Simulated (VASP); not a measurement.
## TiC (Khamrabaevite) under strain

How does the pressure of TiC (Khamrabaevite) answer to a change of volume? The bands are shown for each cell. All runs use PBE. Left out of this account: at least 1 further run (fields: a reference on another mesh). The start is a cell from a database of measured crystal structures.

Main program and level: VASP 6.6.1; PBE; plane waves and PAW (Ti_sv, C).

**1. Starting point**

Symmetry: Fm-3m, No. 225, cubic system. The conventional cell has a = 4.328 Å, b = 4.328 Å, c = 4.328 Å, α = 90.00°, β = 90.00°, γ = 90.00°. Ti has 6 C at 2.16 Å nearest. C has 6 Ti at 2.16 Å nearest. Farther neighbours are not listed.

**2. Bands, cell as listed**

Levels along the symmetry lines show where the bands peak and cross; KPOINTS_OPT computes them in the converged potential. PBE, the usual starting point, adds the gradient of the density.

INCAR reads:

```
SYSTEM = TiC
PREC = Accurate
ENCUT = 520
EDIFF = 1E-06
NELM = 100
ISMEAR = -1
SIGMA = 0.05
LREAL = .FALSE.
ALGO = Normal
GGA = PE
NBANDS = 20
LASPH = .TRUE.
LORBIT = 11
LWAVE = .FALSE.
LCHARG = .FALSE.
KPAR = 2
```

POSCAR reads:

```
TiC
1.0
    0.0000000000      2.1640000000      2.1640000000
    2.1640000000      0.0000000000      2.1640000000
    2.1640000000      2.1640000000      0.0000000000
Ti C
1 1
Direct
    0.0000000000      0.0000000000      0.0000000000
    0.5000000000      0.5000000000      0.5000000000
```

KPOINTS reads:

```
Automatic mesh
0
Gamma
15 15 15
0 0 0
```

KPOINTS_OPT reads:

```
Line mode
16
Line-mode
Reciprocal
  0.00000000   0.00000000   0.00000000 GAMMA
  0.50000000   0.00000000   0.50000000 X

  0.50000000   0.00000000   0.50000000 X
  0.50000000   0.25000000   0.75000000 W

  0.50000000   0.25000000   0.75000000 W
  0.37500000   0.37500000   0.75000000 K

  0.37500000   0.37500000   0.75000000 K
  0.00000000   0.00000000   0.00000000 GAMMA

  0.00000000   0.00000000   0.00000000 GAMMA
  0.50000000   0.50000000   0.50000000 L

  0.50000000   0.50000000   0.50000000 L
  0.62500000   0.25000000   0.62500000 U

  0.62500000   0.25000000   0.62500000 U
  0.50000000   0.25000000   0.75000000 W

  0.50000000   0.25000000   0.75000000 W
  0.50000000   0.50000000   0.50000000 L

  0.50000000   0.50000000   0.50000000 L
  0.37500000   0.37500000   0.75000000 K

  0.62500000   0.25000000   0.62500000 U
  0.50000000   0.00000000   0.50000000 X
```

Potentials, in the order of the species: Ti_sv and C (PBE family, release 64).

The run is started by

```
$ mpirun -np 2 vasp_std
```

Output:

```text
[banner, memory and clock lines left out]
running    2 mpi-ranks, on    1 nodes
 distrk:  each k-point on    1 cores,    2 groups
 distr:  one band on    1 cores,    1 groups

 POSCAR found type information on POSCAR TiC
 POSCAR found :  2 types and       2 ions
 LDA part: xc-table for (Slater+PW92), standard interpolation
 POSCAR, INCAR and KPOINTS ok, starting setup
 FFT: planning ... GRIDC
 FFT: planning ... GRID_SOFT
 FFT: planning ... GRID
 WAVECAR not read
 entering main loop
       N       E                     dE             d eps       ncg     rms          rms(c)
DAV:   1     0.124973676927E+03    0.12497E+03   -0.73195E+03  4840   0.962E+02
DAV:   2    -0.162072552010E+02   -0.14118E+03   -0.13002E+03  4936   0.276E+02
DAV:   3    -0.241208075696E+02   -0.79136E+01   -0.77570E+01  5888   0.644E+01
DAV:   4    -0.243121244301E+02   -0.19132E+00   -0.19099E+00  5596   0.954E+00
DAV:   5    -0.243156257986E+02   -0.35014E-02   -0.35012E-02  5600   0.119E+00    0.183E+01
DAV:   6    -0.193951311566E+02    0.49205E+01   -0.47991E+00  6412   0.422E+01    0.715E+00
DAV:   7    -0.187461151333E+02    0.64902E+00   -0.12801E+00  5864   0.158E+01    0.495E+00
DAV:   8    -0.187160807947E+02    0.30034E-01   -0.11264E-01  6004   0.303E+00    0.309E+00
DAV:   9    -0.187126947812E+02    0.33860E-02   -0.51861E-02  7248   0.277E+00    0.707E-01
DAV:  10    -0.187129805030E+02   -0.28572E-03   -0.74285E-03  5104   0.697E-01    0.694E-01
DAV:  11    -0.187102550802E+02    0.27254E-02   -0.25204E-03  5332   0.767E-01    0.317E-01
DAV:  12    -0.187097976228E+02    0.45746E-03   -0.36928E-04  6532   0.297E-01    0.965E-02
DAV:  13    -0.187097751530E+02    0.22470E-04   -0.65277E-05  4944   0.749E-02    0.172E-02
DAV:  14    -0.187097764899E+02   -0.13369E-05   -0.48535E-06  6080   0.361E-02    0.204E-02
DAV:  15    -0.187097745760E+02    0.19139E-05   -0.21458E-06  5656   0.247E-02    0.243E-03
DAV:  16    -0.187097745150E+02    0.60960E-07   -0.72342E-08  2652   0.235E-03
   1 F= -.18709775E+02 E0= -.18708332E+02  d E =-.288511E-02
 Start KPOINTS_OPT (optional k-point list driver)
k-point batch [1-120\160]
       N       E                     dE             ncg
DAV:   1    -0.576661151813E+04   -0.79056E+05     4812
DAV:   2    -0.223109206016E+05   -0.16544E+05     4964
DAV:   3    -0.231891659044E+05   -0.87825E+03     6088
DAV:   4    -0.232071341384E+05   -0.17968E+02     5516
DAV:   5    -0.232073688380E+05   -0.23470E+00     5648
DAV:   6    -0.232073726598E+05   -0.38218E-02     5692
DAV:   7    -0.232073727340E+05   -0.74210E-04     5696
DAV:   8    -0.232073727354E+05   -0.13837E-05     4596
DAV:   9    -0.232073727356E+05   -0.17000E-06     3340
k-point batch [121-160\160]
       N       E                     dE             ncg
DAV:   1     0.459011475036E+05   -0.30621E+05     1624
DAV:   2     0.404981910866E+05   -0.54030E+04     1640
DAV:   3     0.402186703505E+05   -0.27952E+03     1968
DAV:   4     0.402130991210E+05   -0.55712E+01     1848
DAV:   5     0.402130296095E+05   -0.69511E-01     1816
DAV:   6     0.402130286969E+05   -0.91254E-03     2000
DAV:   7     0.402130286807E+05   -0.16285E-04     1824
DAV:   8     0.402130286804E+05   -0.28514E-06     1564
```

Run time: 30 s. Hardware: 2 MPI ranks of Intel Xeon Platinum 8259CL at 2.50GHz (Skylake/Cascade Lake), shared host; peak memory 0.37 GiB; 58 s of CPU time.

Lines that name or quote the potential files are left out of all logs, and their timing lines are given in words.

From OUTCAR (step 2):

```text
ion  position               nearest neighbor table
   1  0.000  0.000  0.000-   2 2.16   2 2.16   2 2.16   2 2.16   2 2.16   2 2.16
   2  0.500  0.500  0.500-   1 2.16   1 2.16   1 2.16   1 2.16   1 2.16   1 2.16

  LATTYP: Found a face centered cubic cell.
 ALAT       =     4.3280000000

 Subroutine GETGRP returns: Found 48 space group operations
 (whereof 48 operations were pure point group operations)

The static configuration has the point symmetry O_h .

 Found    120 irreducible k-points:

   k-points           NKPTS =    120   k-points in BZ     NKDIM =    120   number of bands    NBANDS=     20

   dimension x,y,z NGX =    24 NGY =   24 NGZ =   24
   dimension x,y,z NGXF=    48 NGYF=   48 NGZF=   48

   ENCUT  =  520.0 eV  38.22 Ry    6.18 a.u.   5.69  5.69  5.69*2*pi/ulx,y,z

   NELECT =      16.0000    total number of electrons

 k-points in reciprocal lattice and weights: Automatic mesh
   0.00000000  0.00000000  0.00000000       0.000
   0.06666667  0.00000000  0.00000000       0.002
   0.13333333  0.00000000  0.00000000       0.002
   0.20000000  0.00000000  0.00000000       0.002
   0.26666667  0.00000000  0.00000000       0.002
   0.33333333  0.00000000  0.00000000       0.002
   0.40000000  0.00000000  0.00000000       0.002
   0.46666667  0.00000000  0.00000000       0.002
   0.06666667  0.06666667  0.00000000       0.002
[...]
-0.33333333  0.46666667  0.20000000       0.007
  -0.26666667  0.46666667  0.20000000       0.007

 average (electrostatic) potential at core
       1 -71.1423       2 -44.3868

 E-fermi :   9.4303

 k-point     1 :       0.0000    0.0000    0.0000
  band No.  band energies     occupation
      1     -47.1413      2.00000
      2     -23.1642      2.00000
      3     -23.1642      2.00000
      4     -23.1642      2.00000
      5      -2.9677      2.00000
      6      10.1351      0.00000
      7      10.1351      0.00000
      8      10.1351      0.00000
      9      11.1207      0.00000
     10      11.1207      0.00000
    ...

 k-point     2 :       0.0667    0.0000    0.0000
  band No.  band energies     occupation
      1     -47.1381      2.00000
      2     -23.1866      2.00000
      3     -23.1663      2.00000
      4     -23.1663      2.00000
      5      -2.8668      2.00000
      6       9.6392      0.03018
      7       9.8839      0.00023
      8       9.8839      0.00023
      9      10.4594      0.00000
     10      10.4594      0.00000
    ...

 k-point     3 :       0.1333    0.0000    0.0000
  band No.  band energies     occupation
    ...
      4     -23.1723      2.00000
      5      -2.5713      2.00000
      6       8.6790      2.00000
      7       9.0489      1.99903
      8       9.0489      1.99903
      9      10.5824      0.00000
     10      10.5824      0.00000
     11      11.7316      0.00000
     12      13.3556      0.00000
     13      13.3556      0.00000
    ...

  Total        0.1376644      0.1376644      0.1376644      0.0000000     -0.0000000      0.0000000
  in kB       10.8825413     10.8825413     10.8825413      0.0000000     -0.0000000      0.0000000
  external PRESSURE =      10.8825413 kB  Pullay stress =       0.0000000 kB

  energy-cutoff  :      520.00
  volume of cell :       20.27
      direct lattice vectors                 reciprocal lattice vectors
     0.000000000  2.164000000  2.164000000    -0.231053604  0.231053604  0.231053604
     2.164000000  0.000000000  2.164000000     0.231053604 -0.231053604  0.231053604
     2.164000000  2.164000000  0.000000000     0.231053604  0.231053604 -0.231053604

 POSITION                                       TOTAL-FORCE (eV/Angst)
 -----------------------------------------------------------------------------------
      0.00000      0.00000      0.00000        -0.000000      0.000000     -0.000000
      2.16400      2.16400      2.16400         0.000000     -0.000000      0.000000
 -----------------------------------------------------------------------------------
    total drift:                                0.000000     -0.000000     -0.000000

  FREE ENERGIE OF THE ION-ELECTRON SYSTEM (eV)
  ---------------------------------------------------
  free  energy   TOTEN  =       -18.7097745150 eV

  energy  without entropy=      -18.7068894090  energy(sigma->0) =      -18.70833196

 total charge
# of ion       s       p       d       tot
------------------------------------------
    1        2.199   6.248   1.954  10.401
    2        0.897   1.506   0.000   2.402
--------------------------------------------------
tot          3.096   7.753   1.954  12.803

[... 3 further parts left out ...]
```

Numbers from this step:

```yaml
scf_cycles: 16
electrons: 16
bands: 20
irreducible_k_points: 120
symmetry_operations: 48
free_energy_toten: -18.71 eV
energy_at_zero_smearing: -18.71 eV
fermi_energy: 9.430 eV
pressure: 1.088 GPa
metallic_judged_on_the_points_sampled: yes
```

Electronic bands along the path, in eV, zero at the Fermi level; # counts the bands kept in this run:

| point | #1 | #2 | #3 | #4 | #5 | #6 | #7 | #8 |
| --- | --- | --- | --- | --- | --- | --- | --- | --- |
| Γ | -12.40 | 0.70 | 0.70 | 0.70 | 1.69 | 1.69 | 1.69 | 1.73 |
| 0.47 of the way | -11.06 | -3.22 | -0.47 | -0.38 | -0.38 | 2.15 | 3.70 | 3.70 |
| X | -10.11 | -3.42 | -1.61 | -0.02 | -0.02 | 2.73 | 3.54 | 3.54 |
| 0.53 of the way | -9.81 | -3.38 | -2.49 | -1.72 | 1.35 | 3.46 | 3.54 | 4.13 |
| W | -9.51 | -3.13 | -3.13 | -2.70 | 2.81 | 2.81 | 3.54 | 5.13 |
| 0.47 of the way | -9.55 | -3.30 | -3.29 | -2.20 | 2.07 | 3.12 | 3.68 | 5.18 |
| K | -9.59 | -3.47 | -3.34 | -1.72 | 1.47 | 3.16 | 3.84 | 5.45 |
| 0.47 of the way | -10.39 | -3.62 | -2.33 | -2.16 | 1.72 | 2.87 | 3.73 | 4.54 |
| Γ | -12.40 | 0.70 | 0.70 | 0.70 | 1.69 | 1.69 | 1.69 | 1.73 |
| 0.47 of the way | -11.24 | -2.44 | -1.53 | -1.53 | 1.67 | 1.67 | 2.76 | 5.60 |
| L | -8.91 | -5.84 | -2.89 | -2.89 | 2.93 | 2.93 | 4.12 | 8.19 |
| 0.53 of the way | -9.19 | -4.98 | -3.00 | -2.48 | 2.47 | 2.94 | 3.85 | 6.51 |
| U | -9.59 | -3.47 | -3.34 | -1.72 | 1.47 | 3.16 | 3.84 | 5.45 |
| 0.53 of the way | -9.55 | -3.30 | -3.29 | -2.20 | 2.07 | 3.12 | 3.68 | 5.18 |
| W | -9.51 | -3.13 | -3.13 | -2.70 | 2.81 | 2.81 | 3.54 | 5.13 |
| 0.47 of the way | -9.25 | -4.73 | -3.00 | -2.46 | 2.62 | 2.76 | 3.79 | 6.29 |
| L | -8.91 | -5.84 | -2.89 | -2.89 | 2.93 | 2.93 | 4.12 | 8.19 |
| 0.47 of the way | -9.13 | -5.17 | -2.97 | -2.57 | 2.57 | 2.93 | 3.88 | 6.76 |
| K | -9.59 | -3.47 | -3.34 | -1.72 | 1.47 | 3.16 | 3.84 | 5.45 |
| jump to U | -9.59 | -3.47 | -3.34 | -1.72 | 1.47 | 3.16 | 3.84 | 5.45 |
| 0.47 of the way | -9.94 | -3.41 | -2.33 | -0.79 | 0.52 | 3.43 | 3.64 | 3.80 |
| X | -10.11 | -3.42 | -1.61 | -0.02 | -0.02 | 2.73 | 3.54 | 3.54 |

Of the projections kept (Ti, C), the largest for each band there, as a share of the weight inside these atoms' spheres; weight between the spheres isn't counted:

| point | #1 | #2 | #3 | #4 | #5 | #6 | #7 | #8 |
| --- | --- | --- | --- | --- | --- | --- | --- | --- |
| Γ | C 0.69 | Ti 1.00 | Ti 1.00 | Ti 1.00 | C 0.94 | C 0.94 | C 0.94 | Ti 1.00 |
| X | C 0.69 | C 0.60 | Ti 1.00 | C 0.80 | C 0.80 | Ti 1.00 | Ti 1.00 | Ti 1.00 |
| W | C 0.72 | Ti 0.57 | Ti 0.57 | Ti 0.54 | Ti 0.81 | Ti 0.81 | Ti 1.00 | Ti 0.89 |
| K | C 0.71 | Ti 0.61 | C 0.51 | Ti 0.54 | Ti 0.79 | Ti 1.00 | Ti 0.91 | Ti 0.81 |
| Γ | C 0.69 | Ti 1.00 | Ti 1.00 | Ti 1.00 | C 0.94 | C 0.94 | C 0.94 | Ti 1.00 |
| L | C 0.81 | Ti 0.60 | Ti 0.63 | Ti 0.63 | Ti 0.99 | Ti 0.99 | Ti 0.87 | Ti 0.64 |

The electronic bands as a text plot (rows in eV, shown from -8.0 to 1.7 only):

```
    1.5 |               *    *  ***  *         *             *
    1.1 |                     ** * **                         *
    0.7 |*         *            ***
    0.3 | **      *                *                           *
   -0.1 |  **  ***              *                               *
   -0.5 |   ***   *             *   *                          *
   -0.9 | *  **                *    *
   -1.3 |  *   *   *          **     *                        *
   -1.7 |       ***     *     **     **        *             *  *
   -2.1 |          **  * **  *               ** *           *  *
   -2.5 |           ***    ****        **   *    ******   **
   -2.9 |   *        **    *          *  *****    *********** *
   -3.3 |        **********                   ****           ****
   -3.7 |    ****        *   *                *    *         *
   -4.1 |                 *            *            *       *
   -4.6 |                  **                *
   -5.0 |                               *            *     *
   -5.4 |                                   *         *   *
   -5.8 |                                ***           ***
   -6.2 |
   -6.6 |
   -7.0 |
   -7.4 |
   -7.8 |
         Γ       X    W  K        Γ      L     U  W     L   K|U X
```

There is no gap at this level.

Of the bands kept, 4 cross the Fermi level on this path.

[end of part 1 of 5]

[Lines on the potential files, build, host, timing and source positions are cut from VASP's logs without a mark.]

[Logs are printed without paths, hosts, clocks, repeated set-up lines and the standing remarks that a program may print on its own settings, such as how far it seeks lower states.]

[Hosts, paths, dates, database ids (printed as entryN), source tags and the programs' standing remarks are cut or masked in the printed files.]

[A measured line is paired with the nearest computed mode of its activity, which favours agreement.]

[In band tables of VASP the shares of atoms and orbitals are scaled to a sum of 1 inside the atoms' spheres.]
